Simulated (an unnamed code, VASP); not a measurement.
# Cross-check of SiC (Moissanite 3C) between VASP and the unnamed code, part 2 of 2

One calculation is typed for both programs; each brings its own data sets. How far apart do they land? The cell is taken from a series of runs on this material, whose earlier steps may have relaxed, scaled, displaced or heated it; both programs get it as it stands.

VASP 6.6.1 and the unnamed code.

So far: The structure; the unnamed code: zone-centre phonons, PBE.

### 3. VASP: zone-centre phonons, PBE

Level of this step: PBE; plane waves and PAW (Si, C) (VASP).

The same cell, functional and mesh now go to VASP, with its own data sets.

Lines of VASP's logs that name or quote its potential files are left out.

Contents of INCAR:

```
SYSTEM = SiC
PREC = Accurate
ENCUT = 600
EDIFF = 1E-08
NELM = 120
ISMEAR = 0
SIGMA = 0.01
LREAL = .FALSE.
ALGO = Normal
GGA = PE
NBANDS = 10
LORBIT = 11
LWAVE = .FALSE.
LCHARG = .FALSE.
ISIF = 2
IBRION = 8
LEPSILON = .TRUE.
LASPH = .TRUE.
GGA_COMPAT = .FALSE.
EFERMI = MIDGAP
```

Contents of POSCAR:

```
SiC
1.0
    0.0000000000      2.2007626328      2.2007626328
    2.2007626328      0.0000000000      2.2007626328
    2.2007626328      2.2007626328      0.0000000000
Si C
1 1
Direct
    0.0000000000      0.0000000000      0.0000000000
    0.2500000000      0.2500000000      0.2500000000
```

Contents of KPOINTS:

```
Automatic mesh
0
Gamma
10 10 10
0 0 0
```

PAW data sets: Si and C (PBE family, release 64).

Started as:

```console
$ mpirun -np 1 vasp_std
```

Numbers of over 12 decimals in the logs are rounded to 6 here.

The log of the run:

```text
[banner, memory and clock lines left out]
running    1 mpi-ranks, on    1 nodes
 distrk:  each k-point on    1 cores,    1 groups
 distr:  one band on    1 cores,    1 groups

 POSCAR found type information on POSCAR SiC
 POSCAR found :  2 types and       2 ions
 LDA part: xc-table for (Slater+PW92), standard interpolation
 POSCAR, INCAR and KPOINTS ok, starting setup
 FFT: planning ... GRIDC
 FFT: planning ... GRID_SOFT
 FFT: planning ... GRID
 WAVECAR not read
 entering main loop
       N       E                     dE             d eps       ncg     rms          rms(c)
DAV:   1     0.595111374941E+01    0.59511E+01   -0.43052E+03   996   0.754E+02
DAV:   2    -0.160874494970E+02   -0.22039E+02   -0.20651E+02  1176   0.119E+02
DAV:   3    -0.168287955775E+02   -0.74135E+00   -0.74007E+00  1122   0.190E+01
DAV:   4    -0.168319215158E+02   -0.31259E-02   -0.31257E-02  1052   0.155E+00
DAV:   5    -0.168319373339E+02   -0.15818E-04   -0.15818E-04  1150   0.104E-01    0.850E+00
DAV:   6    -0.151080919595E+02    0.17238E+01   -0.67075E+00   976   0.123E+01    0.372E+00
DAV:   7    -0.150662881950E+02    0.41804E-01   -0.33662E-01  1104   0.362E+00    0.172E+00
DAV:   8    -0.150588085913E+02    0.74796E-02   -0.20059E-02   964   0.102E+00    0.164E-01
DAV:   9    -0.150589504251E+02   -0.14183E-03   -0.15097E-03  1236   0.235E-01    0.111E-01
DAV:  10    -0.150590629848E+02   -0.11256E-03   -0.22438E-04  1026   0.991E-02    0.244E-02
DAV:  11    -0.150590653081E+02   -0.23233E-05   -0.41549E-05  1056   0.354E-02    0.597E-03
DAV:  12    -0.150590657419E+02   -0.43378E-06   -0.16564E-06  1004   0.875E-03    0.993E-04
DAV:  13    -0.150590657795E+02   -0.37615E-07   -0.82664E-08  1050   0.219E-03    0.106E-03
DAV:  14    -0.150590657608E+02    0.18718E-07   -0.62790E-09   768   0.578E-04    0.341E-04
DAV:  15    -0.150590657631E+02   -0.23455E-08   -0.68463E-10   488   0.197E-04
   1 F= -.15059066E+02 E0= -.15059066E+02  d E =0.000000E+00
 Linear response reoptimize wavefunctions to high precision
DAV:   1    -0.150590657635E+02   -0.42382E-09   -0.43355E-11   516   0.550E-05
DAV:   2    -0.150590657635E+02    0.72760E-11   -0.44771E-12   488   0.159E-05
 Linear response G [H, r] |phi>, progress :
  Direction:   1
       N       E                     dE             d eps       ncg     rms
RMM:   1    -0.414587971485E+02   -0.41459E+02   -0.46217E+01  2411   0.442E+01
RMM:   2    -0.324439270887E+02    0.90149E+01   -0.19274E+00  1516   0.114E+01
RMM:   3    -0.324955462495E+02   -0.51619E-01   -0.11314E-02  1563   0.113E+00
RMM:   4    -0.324966073964E+02   -0.10611E-02    0.16041E-03  1625   0.133E-01
RMM:   5    -0.324967784721E+02   -0.17108E-03    0.21888E-04  1629   0.177E-02
RMM:   6    -0.324967983162E+02   -0.19844E-04    0.25744E-05  1706   0.272E-03
RMM:   7    -0.324967991431E+02   -0.82689E-06    0.89280E-06  1629   0.678E-04
RMM:   8    -0.324967998129E+02   -0.66979E-06   -0.30060E-05  1390   0.384E-04
RMM:   9    -0.324967986396E+02    0.11733E-05   -0.51203E-06  1211   0.351E-04
RMM:  10    -0.324967985093E+02    0.13031E-06   -0.29088E-05  1071   0.352E-04
RMM:  11    -0.324967983507E+02    0.15864E-06    0.10938E-05   905   0.348E-04
RMM:  12    -0.324967985570E+02   -0.20632E-06    0.12818E-05   727   0.346E-04
 Linear response G [H, r] |phi>, progress :
  Direction:   2
       N       E                     dE             d eps       ncg     rms
RMM:   1    -0.387803584747E+02   -0.38780E+02   -0.53185E+01  2403   0.418E+01
RMM:   2    -0.326370537548E+02    0.61433E+01   -0.14178E+00  1504   0.977E+00
RMM:   3    -0.326649212907E+02   -0.27868E-01    0.43519E-04  1549   0.926E-01
RMM:   4    -0.326662385484E+02   -0.13173E-02    0.15422E-03  1617   0.106E-01
RMM:   5    -0.326663924318E+02   -0.15388E-03    0.20244E-04  1633   0.141E-02
RMM:   6    -0.326664109441E+02   -0.18512E-04    0.20966E-05  1704   0.221E-03
RMM:   7    -0.326664129200E+02   -0.19759E-05   -0.26193E-07  1585   0.583E-04
RMM:   8    -0.326664134195E+02   -0.49954E-06    0.25197E-06  1369   0.350E-04
RMM:   9    -0.326664132132E+02    0.20635E-06   -0.12380E-06  1184   0.325E-04
RMM:  10    -0.326664134050E+02   -0.19179E-06    0.12824E-05  1069   0.325E-04
RMM:  11    -0.326664132444E+02    0.16054E-06    0.33375E-05   883   0.329E-04
 Linear response G [H, r] |phi>, progress :
  Direction:   3
       N       E                     dE             d eps       ncg     rms
RMM:   1    -0.257950194652E+02   -0.25795E+02    0.87665E+01  2284   0.428E+01
RMM:   2    -0.223161820985E+02    0.34788E+01   -0.22503E+00  1487   0.106E+01
RMM:   3    -0.223106570132E+02    0.55251E-02   -0.29919E-02  1521   0.109E+00
RMM:   4    -0.223101647481E+02    0.49227E-03   -0.37175E-04  1611   0.130E-01
RMM:   5    -0.223101630173E+02    0.17309E-05   -0.66246E-06  1604   0.181E-02
RMM:   6    -0.223101632245E+02   -0.20719E-06   -0.71575E-06  1646   0.284E-03
RMM:   7    -0.223101632934E+02   -0.68948E-07   -0.53878E-06  1526   0.688E-04
RMM:   8    -0.223101633096E+02   -0.16194E-07    0.82501E-07  1357   0.364E-04
RMM:   9    -0.223101633099E+02   -0.30093E-09   -0.26695E-06  1111   0.321E-04
RMM:  10    -0.223101633102E+02   -0.28783E-09    0.54431E-06  1001   0.319E-04
RMM:  11    -0.223101633129E+02   -0.27016E-08    0.20069E-06   865   0.315E-04
[...]
Linear response to external field, progress :
  Direction:   1
       N       E                     dE             d eps       ncg     rms          rms(c)
RMM:   1    -0.363071043841E+00   -0.36307E+00   -0.14626E+00  7811   0.257E+00
RMM:   2    -0.372061979285E+00   -0.89909E-02   -0.27382E-03  5460   0.372E-01    0.890E-01
RMM:   3    -0.366176728437E+00    0.58853E-02   -0.46795E-03  5506   0.420E-01    0.529E-01
RMM:   4    -0.382676650133E+00   -0.16500E-01   -0.60264E-03  5499   0.490E-01    0.875E-02
RMM:   5    -0.386597393406E+00   -0.39207E-02   -0.16797E-04  5526   0.958E-02    0.128E-02
RMM:   6    -0.386798652627E+00   -0.20126E-03   -0.24331E-06  5780   0.120E-02    0.597E-03
RMM:   7    -0.386938727372E+00   -0.14007E-03   -0.77934E-07  5597   0.712E-03    0.510E-04
RMM:   8    -0.386943970776E+00   -0.52434E-05   -0.83281E-09  6037   0.638E-04    0.201E-04
RMM:   9    -0.386943375048E+00    0.59573E-06   -0.19367E-09  5675   0.347E-04    0.330E-05
RMM:  10    -0.386943637171E+00   -0.26212E-06   -0.21698E-10  3811   0.378E-05    0.760E-06
 change of polarisation eV/A/(eV/A) component  1 :     0.717     0.190     0.118
 dielectric tensor                  component  1 :     7.083     1.611     1.001
 Linear response to external field, progress :
  Direction:   2
       N       E                     dE             d eps       ncg     rms          rms(c)
RMM:   1    -0.363070827451E+00   -0.36307E+00   -0.14626E+00  7814   0.257E+00
RMM:   2    -0.372061939166E+00   -0.89911E-02   -0.27383E-03  5465   0.372E-01    0.890E-01
RMM:   3    -0.366176565614E+00    0.58854E-02   -0.46799E-03  5508   0.420E-01    0.529E-01
RMM:   4    -0.382676489482E+00   -0.16500E-01   -0.60263E-03  5503   0.490E-01    0.875E-02
RMM:   5    -0.386597322163E+00   -0.39208E-02   -0.16796E-04  5529   0.958E-02    0.128E-02
RMM:   6    -0.386798637496E+00   -0.20132E-03   -0.24316E-06  5779   0.120E-02    0.597E-03
RMM:   7    -0.386938706080E+00   -0.14007E-03   -0.78281E-07  5600   0.712E-03    0.509E-04
RMM:   8    -0.386943975362E+00   -0.52693E-05   -0.83051E-09  6048   0.637E-04    0.202E-04
RMM:   9    -0.386943382540E+00    0.59282E-06   -0.25929E-09  5680   0.348E-04    0.351E-05
RMM:  10    -0.386943632823E+00   -0.25028E-06    0.41048E-10  3786   0.365E-05    0.944E-06
 change of polarisation eV/A/(eV/A) component  2 :     0.157     0.717     0.130
 dielectric tensor                  component  2 :     1.337     7.083     1.106
 Linear response to external field, progress :
  Direction:   3
       N       E                     dE             d eps       ncg     rms          rms(c)
RMM:   1    -0.363071152340E+00   -0.36307E+00   -0.14626E+00  7812   0.257E+00
RMM:   2    -0.372061963202E+00   -0.89908E-02   -0.27378E-03  5460   0.372E-01    0.890E-01
RMM:   3    -0.366176549015E+00    0.58854E-02   -0.46799E-03  5506   0.420E-01    0.529E-01
RMM:   4    -0.382676502443E+00   -0.16500E-01   -0.60264E-03  5500   0.490E-01    0.875E-02
RMM:   5    -0.386597342019E+00   -0.39208E-02   -0.16799E-04  5526   0.958E-02    0.128E-02
RMM:   6    -0.386798654724E+00   -0.20131E-03   -0.24390E-06  5780   0.120E-02    0.597E-03
RMM:   7    -0.386938717960E+00   -0.14006E-03   -0.78315E-07  5592   0.712E-03    0.509E-04
RMM:   8    -0.386943984239E+00   -0.52663E-05   -0.85885E-09  6038   0.637E-04    0.202E-04
RMM:   9    -0.386943391854E+00    0.59238E-06   -0.26307E-09  5673   0.348E-04    0.350E-05
RMM:  10    -0.386943641738E+00   -0.24988E-06   -0.56814E-10  3777   0.365E-05    0.942E-06
 change of polarisation eV/A/(eV/A) component  3 :     0.129     0.179     0.717
 dielectric tensor                  component  3 :     1.091     1.522     7.083
 Linear response DOF=           2
 Linear response progress:
  Degree of freedom:   1/  2
       N       E                     dE             d eps       ncg     rms          rms(c)
RMM:   1    -0.159424574063E-01   -0.15942E-01   -0.55681E-03  8124   0.857E-01
RMM:   2    -0.139262738282E-01    0.20162E-02   -0.70152E-04  5267   0.192E-01    0.120E-01
RMM:   3    -0.138005989287E-01    0.12567E-03    0.96121E-05  5384   0.470E-02    0.699E-02
RMM:   4    -0.138243286665E-01   -0.23730E-04    0.11811E-04  5354   0.523E-02    0.841E-03
RMM:   5    -0.138156908104E-01    0.86379E-05    0.19942E-05  5482   0.109E-02    0.178E-03
RMM:   6    -0.138130560776E-01    0.26347E-05    0.39809E-06  5560   0.147E-03    0.720E-04
RMM:   7    -0.138117172883E-01    0.13388E-05    0.10155E-06  5605   0.408E-04    0.972E-05
RMM:   8    -0.138118755419E-01   -0.15825E-06    0.13299E-08  5781   0.101E-04    0.163E-05
RMM:   9    -0.138119030665E-01   -0.27525E-07   -0.14816E-08  5794   0.351E-05    0.995E-06
RMM:  10    -0.138118757104E-01    0.27356E-07   -0.18459E-08  5915   0.126E-05    0.856E-07
RMM:  11    -0.138118734788E-01    0.22316E-08    0.19061E-09  4620   0.734E-06    0.240E-07
 first order change of Fermi-energy  -0.15796E+01
 force on displaced ion       1 direction 1 : -17.960   0.000   0.000
 Born effective charge ion    1 direction 1 :   2.670   0.000   0.000
 Linear response progress:
  Degree of freedom:   2/  2
       N       E                     dE             d eps       ncg     rms          rms(c)
RMM:   1    -0.125197061293E+00   -0.12520E+00    0.68198E-02  7504   0.206E+00
RMM:   2    -0.122846355604E+00    0.23507E-02   -0.22148E-03  5238   0.391E-01    0.189E-01
RMM:   3    -0.123076427478E+00   -0.23007E-03   -0.62511E-04  5161   0.159E-01    0.949E-02
RMM:   4    -0.124152366349E+00   -0.10759E-02   -0.49416E-04  5139   0.136E-01    0.192E-02
RMM:   5    -0.124139908601E+00    0.12458E-04   -0.47671E-06  5486   0.227E-02    0.178E-03
RMM:   6    -0.124145752473E+00   -0.58439E-05    0.71055E-08  5694   0.234E-03    0.975E-04
RMM:   7    -0.124140648343E+00    0.51041E-05    0.18687E-07  5619   0.893E-04    0.750E-05
RMM:   8    -0.124141592019E+00   -0.94368E-06   -0.51605E-09  5880   0.141E-04    0.343E-05
RMM:   9    -0.124141520481E+00    0.71538E-07   -0.14351E-08  5817   0.717E-05    0.485E-06
RMM:  10    -0.124141509393E+00    0.11089E-07   -0.62185E-09  6092   0.242E-05    0.305E-06
RMM:  11    -0.124141522726E+00   -0.13334E-07   -0.59921E-08  5257   0.231E-05    0.420E-07
RMM:  12    -0.124141519363E+00    0.33636E-08   -0.21335E-08  4157   0.188E-05    0.109E-07
 first order change of Fermi-energy   0.15799E+01
 force on displaced ion       2 direction 1 : -17.962   0.000   0.000
 Born effective charge ion    2 direction 1 :  -2.678   0.000   0.000
 Born effective charges drift removed
 Linear response finished
```

Parts of OUTCAR (step 3):

```text
ion  position               nearest neighbor table
   1  0.000  0.000  0.000-   2 1.91   2 1.91   2 1.91   2 1.91
   2  0.250  0.250  0.250-   1 1.91   1 1.91   1 1.91   1 1.91

  LATTYP: Found a face centered cubic cell.
 ALAT       =     4.4015252656

 Subroutine GETGRP returns: Found 24 space group operations
 (whereof 24 operations were pure point group operations)

The static configuration has the point symmetry T_d .

 Found     47 irreducible k-points:

   k-points           NKPTS =     47   k-points in BZ     NKDIM =     47   number of bands    NBANDS=     10

   dimension x,y,z NGX =    28 NGY =   28 NGZ =   28
   dimension x,y,z NGXF=    56 NGYF=   56 NGZF=   56

   ENCUT  =  600.0 eV  44.10 Ry    6.64 a.u.   6.22  6.22  6.22*2*pi/ulx,y,z

   NELECT =       8.0000    total number of electrons

 k-points in reciprocal lattice and weights: Automatic mesh
   0.00000000  0.00000000  0.00000000       0.001
   0.10000000  0.00000000  0.00000000       0.008
   0.20000000  0.00000000  0.00000000       0.008
   0.30000000  0.00000000  0.00000000       0.008
   0.40000000  0.00000000  0.00000000       0.008
   0.50000000  0.00000000  0.00000000       0.004
   0.10000000  0.10000000  0.00000000       0.006
   0.20000000  0.10000000  0.00000000       0.024
   0.30000000  0.10000000  0.00000000       0.024
[...]
-0.30000000  0.40000000  0.20000000       0.024
  -0.30000000  0.50000000  0.20000000       0.012

 average (electrostatic) potential at core
       1 -80.7827       2 -45.2070

  Total       -0.4324679     -0.4324679     -0.4324679     -0.0000000     -0.0000000      0.0000000
  in kB      -32.5023597    -32.5023597    -32.5023597     -0.0000000     -0.0000000      0.0000000
  external PRESSURE =     -32.5023597 kB  Pullay stress =       0.0000000 kB

  energy-cutoff  :      600.00
  volume of cell :       21.32
      direct lattice vectors                 reciprocal lattice vectors
     0.000000000  2.200762633  2.200762633    -0.227193970  0.227193970  0.227193970
     2.200762633  0.000000000  2.200762633     0.227193970 -0.227193970  0.227193970
     2.200762633  2.200762633  0.000000000     0.227193970  0.227193970 -0.227193970

 POSITION                                       TOTAL-FORCE (eV/Angst)
 -----------------------------------------------------------------------------------
      0.00000      0.00000      0.00000        -0.000000     -0.000000     -0.000000
      1.10038      1.10038      1.10038         0.000000      0.000000      0.000000
 -----------------------------------------------------------------------------------
    total drift:                               -0.000000     -0.000000     -0.000000

 MACROSCOPIC STATIC DIELECTRIC TENSOR (including local field effects in DFT)
 ------------------------------------------------------
           7.082598     0.000000     0.000000
           0.000000     7.082598     0.000000
           0.000000     0.000000     7.082598
 ------------------------------------------------------

 PIEZOELECTRIC TENSOR (including local field effects)  for field in x, y, z        (C/m^2)
          XX          YY          ZZ          XY          YZ          ZX
  --------------------------------------------------------------------------------
  x     0.00000    -0.00000    -0.00000     0.00000    -0.97665     0.00000
  y     0.00000    -0.00000    -0.00000     0.00000     0.00000    -0.97665
  z     0.00000    -0.00000     0.00000    -0.97665     0.00000     0.00000

 BORN EFFECTIVE CHARGES (including local field effects) (in |e|, cummulative output)
 ---------------------------------------------------------------------------------
 ion    1
    1     2.67352     0.00000     0.00000
    2     0.00000     2.67352     0.00000
    3     0.00000     0.00000     2.67352
 ion    2
    1    -2.67352     0.00000     0.00000
    2     0.00000    -2.67352     0.00000
    3     0.00000     0.00000    -2.67352

 Eigenvectors and eigenvalues of the dynamical matrix
 ----------------------------------------------------

   1 f  =   22.842755 THz   143.525263 2PiTHz  761.952291 cm-1    94.470001 meV
             X         Y         Z           dx          dy          dz
      0.000000  0.000000  0.000000     0.000000    0.547298   -0.000000
      1.100381  1.100381  1.100381    -0.000000   -0.836938   -0.000000

   2 f  =   22.842755 THz   143.525263 2PiTHz  761.952291 cm-1    94.470001 meV
             X         Y         Z           dx          dy          dz
      0.000000  0.000000  0.000000     0.000000    0.000000   -0.547298
      1.100381  1.100381  1.100381     0.000000    0.000000    0.836938

   3 f  =   22.842755 THz   143.525263 2PiTHz  761.952291 cm-1    94.470001 meV
             X         Y         Z           dx          dy          dz
      0.000000  0.000000  0.000000    -0.547298   -0.000000    0.000000
      1.100381  1.100381  1.100381     0.836938   -0.000000    0.000000

   4 f/i=    0.000522 THz     0.003281 2PiTHz    0.017419 cm-1     0.002160 meV
             X         Y         Z           dx          dy          dz
      0.000000  0.000000  0.000000     0.060756    0.429238    0.715911
      1.100381  1.100381  1.100381     0.039730    0.280691    0.468155

   5 f/i=    0.000522 THz     0.003281 2PiTHz    0.017419 cm-1     0.002160 meV
             X         Y         Z           dx          dy          dz
      0.000000  0.000000  0.000000     0.692185    0.375277   -0.283747
      1.100381  1.100381  1.100381     0.452640    0.245405   -0.185550

   6 f/i=    0.000522 THz     0.003281 2PiTHz    0.017419 cm-1     0.002160 meV
             X         Y         Z           dx          dy          dz
      0.000000  0.000000  0.000000    -0.466534    0.612688   -0.327757
      1.100381  1.100381  1.100381    -0.305080    0.400654   -0.214330

 MACROSCOPIC STATIC DIELECTRIC TENSOR IONIC CONTRIBUTION
 ------------------------------------------------------
           3.377878    -0.000000    -0.000000
          -0.000000     3.377878    -0.000000
          -0.000000    -0.000000     3.377878
 ------------------------------------------------------

 ELASTIC MODULI CONTR FROM IONIC RELAXATION (kBar)
 Direction    XX          YY          ZZ          XY          YZ          ZX
 --------------------------------------------------------------------------------
 XX          -0.0000     -0.0000     -0.0000      0.0000      0.0000      0.0000
 YY          -0.0000     -0.0000     -0.0000      0.0000      0.0000     -0.0000
 ZZ          -0.0000     -0.0000     -0.0000      0.0000      0.0000      0.0000
 XY           0.0000      0.0000      0.0000   -171.3637      0.0000      0.0000
 YZ           0.0000      0.0000      0.0000      0.0000   -171.3637      0.0000
 ZX           0.0000     -0.0000      0.0000      0.0000      0.0000   -171.3637
 --------------------------------------------------------------------------------

 PIEZOELECTRIC TENSOR IONIC CONTR  for field in x, y, z        (C/m^2)
          XX          YY          ZZ          XY          YZ          ZX
  --------------------------------------------------------------------------------
  x    -0.00000    -0.00000    -0.00000    -0.00000     0.71590    -0.00000
  y    -0.00000     0.00000    -0.00000    -0.00000    -0.00000     0.71590
  z    -0.00000    -0.00000    -0.00000     0.71590    -0.00000    -0.00000
```

### 4. Comparison

Known differences besides the potentials themselves: fixed occupations in the unnamed code, narrow Gaussian smearing in VASP; VASP's response is taken on the typed mesh, the unnamed code refines its own for the field response alone; the cutoff is 420 eV in the unnamed code and 600 eV in VASP. Total energies have different zeros and are not compared.

Both answers:

```csv
quantity,unnamed code,VASP,difference
ε∞ xx,7.05,7.08,-0.52 %
ε∞ yy,7.05,7.08,-0.52 %
ε∞ zz,7.05,7.08,-0.52 %
Born charge of Si1 (mean of the diagonal) (e),2.69,2.67,+0.02
Born charge of C2 (mean of the diagonal) (e),-2.69,-2.67,-0.02
optical mode 1 to 3 (cm⁻¹),762.0,762.0,+0.00 %
```

Modes are paired by rising frequency, not by their patterns, so a pair may set unlike modes beside each other; they are those without the splitting of longitudinal modes.

### 5. Results

```
r.m.s. difference of the optical zone-centre modes, each program's sorted by frequency (zone-centre phonons, PBE) : 0.0023 cm⁻¹
difference in ε∞ xx (zone-centre phonons, PBE)                                                                    : -0.5 %
```

What this shows: The r.m.s. difference of the optical zone-centre modes, each program's sorted by frequency is 0.0023 cm⁻¹ (zone-centre phonons, PBE). Among the rows given in per cent, the largest difference of the zone-centre phonons, PBE pair is in ε∞ xx, -0.5 %. How closely two codes agree says nothing of how well the functional describes the real material.

[Lines on the potential files, build, host, timing and source positions are cut from VASP's logs without a mark.]

[Logs are printed without paths, hosts, clocks, repeated set-up lines and the standing remarks that a program may print on its own settings, such as how far it seeks lower states.]

[Hosts, paths, dates, database ids (printed as entryN), source tags and the programs' standing remarks are cut or masked in the printed files.]

[VASP runs that did not converge can be left out without a line of their own.]
